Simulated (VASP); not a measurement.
# In8BAs8Cl3 in VASP: further runs

In8BAs8Cl3 is run at these levels: PBE; tasks: single point.

All numbers are computed with VASP 6.6.1; they aren't measurements. Logs are shortened: lines on timing, memory, paths and dates and some standing lists are left out, and cuts for length are marked.

## (1) The cell of the first run

The cell holds a slab with vacuum, 20 atoms: a = 8.637 Å, b = 6.107 Å, c = 19.478 Å, α = 90.00°, β = 90.00°, γ = 90.00°.

## (2) Single point, PBE

File INCAR:

```
SYSTEM = In8BAs8Cl3
ALGO     = Normal         ! electronic algorithm
EDIFF    = 1E-6           ! SCF threshold, eV
ENCUT    = 520            ! plane-wave cutoff, eV
GGA      = PE             ! functional
ISIF     = 2              ! what is computed and relaxed
ISMEAR   = -1             ! smearing method
LASPH    = .True.         ! aspherical terms in the spheres
LCHARG   = .False.        ! write CHGCAR
LREAL    = Auto         
LWAVE    = .False.        ! write WAVECAR
NBANDS   = 100            ! bands
NELM     = 100            ! most SCF steps
PREC     = Accurate       ! precision mode
SIGMA    = 0.1            ! smearing width, eV
```

File KPOINTS:

```
k-points
0
Gamma
  1 2 1
  0 0 0
```

File POSCAR:

```
In8BAs8Cl3
1.0
    8.6367770000      0.0000000000      0.0000000000
    0.0000000000      6.1071230000      0.0000000000
    0.0000000000      0.0000000000     19.4775820000
In As B Cl
8 8 1 3
Direct
    0.0107794841      0.7678410931      0.1689172711
    0.2500006658      0.2500031521      0.0513410751
    0.7500019973      0.2500031521      0.0513410751
    0.5038800932      0.8085312839      0.1758175116
    0.4952657687      0.7850341315      0.3769923803
    0.7311060596      0.3453999535      0.2682006422
    0.2456008763      0.3896269979      0.2869041958
   -0.0351520017      0.8019651807      0.3718274681
    0.0000000000      0.0000000000      0.0513410751
    0.7526071357      0.5480976886      0.1530528789
    0.2768625380      0.5431526432      0.1492485053
    0.5000013315      0.0000000000      0.0513410751
    0.4681375935      0.0796938264      0.2874432771
    0.2237524484      0.6149540463      0.3992384681
    0.7303187288      0.5200648489      0.4003063625
   -0.0052102769      0.1184354728      0.2629843889
    0.6422187351      0.6737214888      0.5729304592
    0.4587127814      0.8206974053      0.5605931989
    0.6345422604      0.3915264192      0.5714158975
    0.7933746582      0.8350085630      0.6033397780
```

Potentials or basis: VASP PAW PBE potentials, release 64 (In_d, As, B, Cl).

Launch:

```
> cat potpaw_PBE.64/In_d/POTCAR potpaw_PBE.64/As/POTCAR potpaw_PBE.64/B/POTCAR potpaw_PBE.64/Cl/POTCAR > POTCAR
> mpirun -np 1 vasp_std > vasp.out
```

OUTCAR:

```text
SYSTEM = In8BAs8Cl3
   EDIFF = 1E-6
   ENCUT = 520
   GGA = PE
   ISIF = 2
   ISMEAR = -1
   LASPH = .True.
   LREAL = Auto
   NELM = 100
   PREC = Accurate

 ion  position               nearest neighbor table
   1  0.011  0.768  0.169-  10 2.62   9 2.70  11 2.70  16 2.82   7 3.84   8 3.98
   2  0.250  0.250  0.051-  11 2.63  12 2.64   9 2.64
   3  0.750  0.250  0.051-   9 2.64  12 2.64  10 2.69
   4  0.504  0.809  0.176-  11 2.60  12 2.69  10 2.71  13 2.75   6 3.88   5 3.92
   5  0.495  0.785  0.377-  13 2.52  14 2.60  15 2.64   7 3.68   4 3.92   6 3.98
   6  0.731  0.345  0.268-  10 2.57  16 2.67  15 2.79  13 2.82   4 3.88   5 3.98   8 3.99
   7  0.246  0.390  0.287-  14 2.59  13 2.70  16 2.77  11 2.85   5 3.68   1 3.84   8 3.87
   8  0.965  0.802  0.372-  14 2.57  15 2.72  16 2.88   7 3.87   1 3.98   6 3.99
   9  0.000  0.000  0.051-   3 2.64   2 2.64   1 2.70
  10  0.753  0.548  0.153-   6 2.57   1 2.62   3 2.69   4 2.71
  11  0.277  0.543  0.149-   4 2.60   2 2.63   1 2.70   7 2.85
  12  0.500  0.000  0.051-   2 2.64   3 2.64   4 2.69
  13  0.468  0.080  0.287-   5 2.52   7 2.70   4 2.75   6 2.82
  14  0.224  0.615  0.399-   8 2.57   7 2.59   5 2.60
  15  0.730  0.520  0.400-   5 2.64   8 2.72   6 2.79
  16  0.995  0.118  0.263-   6 2.67   7 2.77   1 2.82   8 2.88
  17  0.642  0.674  0.573-  19 1.72  20 1.74  18 1.84
  18  0.459  0.821  0.561-  17 1.84
  19  0.635  0.392  0.571-  17 1.72
  20  0.793  0.835  0.603-  17 1.74

  LATTYP: Found a simple orthorhombic cell.
 ALAT       =     6.1071230000
 B/A-ratio  =     1.4142136977
 C/A-ratio  =     3.1893220425

  Lattice vectors:

 A1 = (   0.0000000000,  -6.1071230000,   0.0000000000)
 A2 = (   8.6367770000,   0.0000000000,   0.0000000000)
 A3 = (   0.0000000000,   0.0000000000,  19.4775820000)

Analysis of symmetry for initial positions (statically):
=====================================================================
 Subroutine PRICEL returns:
 Original cell was already a primitive cell.

 Routine SETGRP: Setting up the symmetry group for a
 simple orthorhombic supercell.

 Subroutine GETGRP returns: Found  1 space group operations
 (whereof  1 operations were pure point group operations)
 out of a pool of  8 trial point group operations.

The static configuration has the point symmetry C_1 .

Analysis of symmetry for dynamics (positions and initial velocities):
=====================================================================
 Subroutine PRICEL returns:
 Original cell was already a primitive cell.

 Routine SETGRP: Setting up the symmetry group for a
 simple orthorhombic supercell.

 Subroutine GETGRP returns: Found  1 space group operations
 (whereof  1 operations were pure point group operations)
 out of a pool of  8 trial point group operations.

The dynamic configuration has the point symmetry C_1 .

 Subroutine INISYM returns: Found  1 space group operations
 (whereof  1 operations are pure point group operations),
 and found     1 'primitive' translations

----------------------------------------------------------------------------------------

                                     Primitive cell

  volume of cell :    1027.3618

  direct lattice vectors                    reciprocal lattice vectors
     8.636777000  0.000000000  0.000000000     0.115783932  0.000000000  0.000000000
     0.000000000  6.107123000  0.000000000     0.000000000  0.163743222  0.000000000
     0.000000000  0.000000000 19.477582000     0.000000000  0.000000000  0.051341075

  length of vectors
     8.636777000  6.107123000 19.477582000     0.115783932  0.163743222  0.051341075

  position of ions in fractional coordinates (direct lattice)
     0.010779484  0.767841093  0.168917271
     0.250000666  0.250003152  0.051341075
     0.750001997  0.250003152  0.051341075
     0.503880093  0.808531284  0.175817512
     0.495265769  0.785034131  0.376992380
     0.731106060  0.345399953  0.268200642
[... 12 lines left out ...]
     0.634542260  0.391526419  0.571415898
     0.793374658  0.835008563  0.603339778

  ion indices of the primitive-cell ions
   primitive index   ion index
                 1           1
                 2           2
                 3           3
                 4           4
                 5           5
                 6           6
[... 12 lines left out ...]
                19          19
                20          20

----------------------------------------------------------------------------------------

 KPOINTS: k-points

Automatic generation of k-mesh.
 Grid dimensions read from file:
 generate k-points for:    1    2    1

 Generating k-lattice:

  Cartesian coordinates                     Fractional coordinates (reciprocal lattice)
     0.115783932  0.000000000  0.000000000     1.000000000  0.000000000  0.000000000
     0.000000000  0.081871611  0.000000000     0.000000000  0.500000000  0.000000000
     0.000000000  0.000000000  0.051341075     0.000000000  0.000000000  1.000000000

  Length of vectors
     0.115783932  0.081871611  0.051341075

  Shift w.r.t. Gamma in fractional coordinates (k-lattice)
     0.000000000  0.000000000  0.000000000

 Subroutine IBZKPT returns following result:
 ===========================================

 Found      2 irreducible k-points:

 Following reciprocal coordinates:
            Coordinates               Weight
  0.000000  0.000000  0.000000      1.000000
  0.000000  0.500000  0.000000      1.000000
   k-points           NKPTS =      2   k-points in BZ     NKDIM =      2   number of bands    NBANDS=    100
   number of dos      NEDOS =    301   number of ions     NIONS =     20
   total plane-waves  NPLWV = 460800
   dimension x,y,z NGX =    64 NGY =   48 NGZ =  150
   dimension x,y,z NGXF=   128 NGYF=   96 NGZF=  300
   ions per type =               8   8   1   3
   NGX,Y,Z   is equivalent  to a cutoff of  12.32, 13.07, 12.80 a.u.
   NGXF,Y,Z  is equivalent  to a cutoff of  24.64, 26.13, 25.61 a.u.
 SYSTEM =  In8BAs8Cl3
   PREC   = accura    normal or accurate (medium, high low for compatibility)
   ISTART =      0    job   : 0-new  1-cont  2-samecut
   ICHARG =      2    charge: 1-file 2-atom 10-const
   ISPIN  =      1    spin polarized calculation?
   LNONCOLLINEAR =      F non collinear calculations
   LSORBIT =      F    spin-orbit coupling
   LASPH  =      T    aspherical Exc in radial PAW
   ENCUT  =  520.0 eV  38.22 Ry    6.18 a.u.  16.06 11.36 36.22*2*pi/ulx,y,z
   NELM   =    100;   NELMIN=  2; NELMDL= -5     # of ELM steps
   EDIFF  = 0.1E-05   stopping-criterion for ELM
   LREAL  =      T    real-space projection
   EDIFFG = 0.1E-04   stopping-criterion for IOM
   NSW    =      0    number of steps for IOM
   IBRION =     -1    ionic relax: 0-MD 1-quasi-New 2-CG
   NFREE  =      0    steps in history (QN), initial steepest desc. (CG)
   ISIF   =      2    stress and relaxation
   ISYM   =      2    0-nonsym 1-usesym 2-fastsym
   POTIM  = 0.5000    time-step for ionic-motion
   TEBEG  =    0.0;   TEEND  =   0.0 temperature during run
   PSTRESS=    0.0 pullay stress
   NELECT =     168.0000    total number of electrons
   NUPDOWN=      -1.0000    fix difference up-down
   EMIN   =  10.00;   EMAX   =-10.00  energy-range for DOS
   EFERMI =   0.00;   METHOD = LEGACY
   ISMEAR =    -1;   SIGMA  =   0.10  broadening in eV -4-tet -1-fermi 0-gaus
   EFERMI_NEDOS =   21; number of points for ismear=-14 and -15
   IALGO  =     38    algorithm
   IMIX   =      4    mixing-type and parameters
     AMIX     =   0.40;   BMIX     =  1.00
     AMIX_MAG =   1.60;   BMIX_MAG =  1.00
  volume/ion in A,a.u.               =      51.37       346.65
  Fermi-wavevector in a.u.,A,eV,Ry     =   0.895234  1.691748 10.904317  0.801445
  Thomas-Fermi vector in A             =   2.017541
   LORBIT       =      0    0 simple, 1 ext, 2 COOP (PROOUT), +10 PAW based schemes
   GGA     = PE    functional components
   LHFCALC =     F    Hartree Fock is set to
   AEXX    =    0.0000 exact exchange contribution
   IVDW    =     0    specifies the selected vdW correction
   LEPSILON=     F    determine dielectric tensor
   LRPA    =     F    only Hartree local field effects (RPA)
 non-spin polarized calculation
  energy-cutoff  :      520.00
  volume of cell :     1027.36
 maximum number of plane-waves:     27686
   NGX = 33   NGY = 23   NGZ = 73

 number of electron     168.0000022 magnetization

 Free energy of the ion-electron system (eV)
  ---------------------------------------------------
  ext. energy  EPLUGINS =         0.00000000
  ---------------------------------------------------
  free energy    TOTEN  =       -70.23035009 eV

  energy without entropy =      -70.13253416  energy(sigma->0) =      -70.18144213

 E-fermi :   0.2377     XC(G=0):  -5.5615

 val. band max:        0.0554847758   @ k =   0.0000   0.0000   0.0000
 cond. band min:       0.4351856134   @ k =   0.0000   0.0000   0.0000
 fundamental gap:      0.3797008376
 Fermi energy:         0.2377162410

 k-point     1 :       0.0000    0.0000    0.0000
  band No.  band energies     occupation
      1     -17.9762      2.00000
      2     -16.9798      2.00000
      3     -16.4708      2.00000
      4     -14.6383      2.00000
      5     -14.5900      2.00000
      6     -14.5176      2.00000
[... 88 lines left out ...]
     95       2.5571      0.00000
     96       2.7313      0.00000

 k-point     2 :       0.0000    0.5000    0.0000
  band No.  band energies     occupation
      1     -17.9322      2.00000
      2     -17.0333      2.00000
      3     -16.4839      2.00000
      4     -14.6336      2.00000
      5     -14.5880      2.00000
      6     -14.5145      2.00000
[... 88 lines left out ...]
     95       2.8971      0.00000
     96       3.1315      0.00000
 [bands above 96 left out]

------------------------ aborting loop because EDIFF is reached ----------------------------------------

  FORCE on cell =-STRESS in cart. coord.  units (eV):
  Direction    XX          YY          ZZ          XY          YZ          ZX
  --------------------------------------------------------------------------------------
  -------------------------------------------------------------------------------------
  Total       11.6004672     -2.0269072     -0.6151231     -0.2273046     -1.9885521      2.0625015
  in kB       18.0910031     -3.1609748     -0.9592885     -0.3544830     -3.1011598      3.2164844
  external PRESSURE =       4.6569133 kB  Pullay stress =       0.0000000 kB

 VOLUME and BASIS-vectors are now :
 -----------------------------------------------------------------------------
  energy-cutoff  :      520.00
  volume of cell :     1027.36
      direct lattice vectors                 reciprocal lattice vectors
     8.636777000  0.000000000  0.000000000     0.115783932  0.000000000  0.000000000
     0.000000000  6.107123000  0.000000000     0.000000000  0.163743222  0.000000000
     0.000000000  0.000000000 19.477582000     0.000000000  0.000000000  0.051341075

 POSITION                                       TOTAL-FORCE (eV/Angst)
 -----------------------------------------------------------------------------------
      0.09310      4.68930      3.29010         0.411860      0.830828     -0.066334
      2.15920      1.52680      1.00000        -0.050600     -0.596771      0.427391
      6.47760      1.52680      1.00000        -0.044418     -0.499036      0.569557
      4.35190      4.93780      3.42450         0.327682      0.799026     -0.216241
      4.27750      4.79430      7.34290         0.105779     -0.262561      0.278192
      6.31440      2.10940      5.22390        -0.269184     -0.628649      1.036331
[... 12 lines left out ...]
      5.48040      2.39110     11.12980         0.263187     -0.027156      0.066092
      6.85220      5.09950     11.75160         0.244957     -0.323794     -0.209433
 -----------------------------------------------------------------------------------
    total drift:                               -0.022868      0.025931     -0.001858

  FREE ENERGIE OF THE ION-ELECTRON SYSTEM (eV)
  ---------------------------------------------------
  free  energy   TOTEN  =       -70.2303500919 eV

  energy  without entropy=      -70.1325341613  energy(sigma->0) =      -70.18144213
```

It took 19 min on 1 thread of Oxide Virtual Turin-like, shared host; peak memory 0.91 GiB.

What came out:

```
Free energy            : -70.2304 eV
Largest force          : 1.735 eV/Å
Band gap on the k mesh : 0.38 eV
```

Forces in eV/Å, atoms in the order of the input:
```
In   0.412  0.831 -0.066
In  -0.051 -0.597  0.427
In  -0.044 -0.499  0.570
In   0.328  0.799 -0.216
In   0.106 -0.263  0.278
In  -0.269 -0.629  1.036
In  -0.508 -0.555 -0.622
In  -0.349  0.819 -1.000
As   0.031  0.283 -0.729
As  -0.191  0.512 -0.301
As  -0.794  0.038  0.830
As   0.052  0.196 -0.559
As   0.792  0.606 -0.676
As   0.354 -0.643  0.587
As   0.262  0.179 -0.606
As  -0.122 -1.019  0.848
B   -1.456  0.829  0.449
Cl   0.939 -0.538 -0.106
Cl   0.263 -0.027  0.066
Cl   0.245 -0.324 -0.209
```

Caveat: the k points lie up to 0.73 Å⁻¹ apart; the atoms stand as in a frame of molecular dynamics; spin-orbit coupling is left out, which moves the levels of the heavy elements.

(Continued in part 2 of 2.)
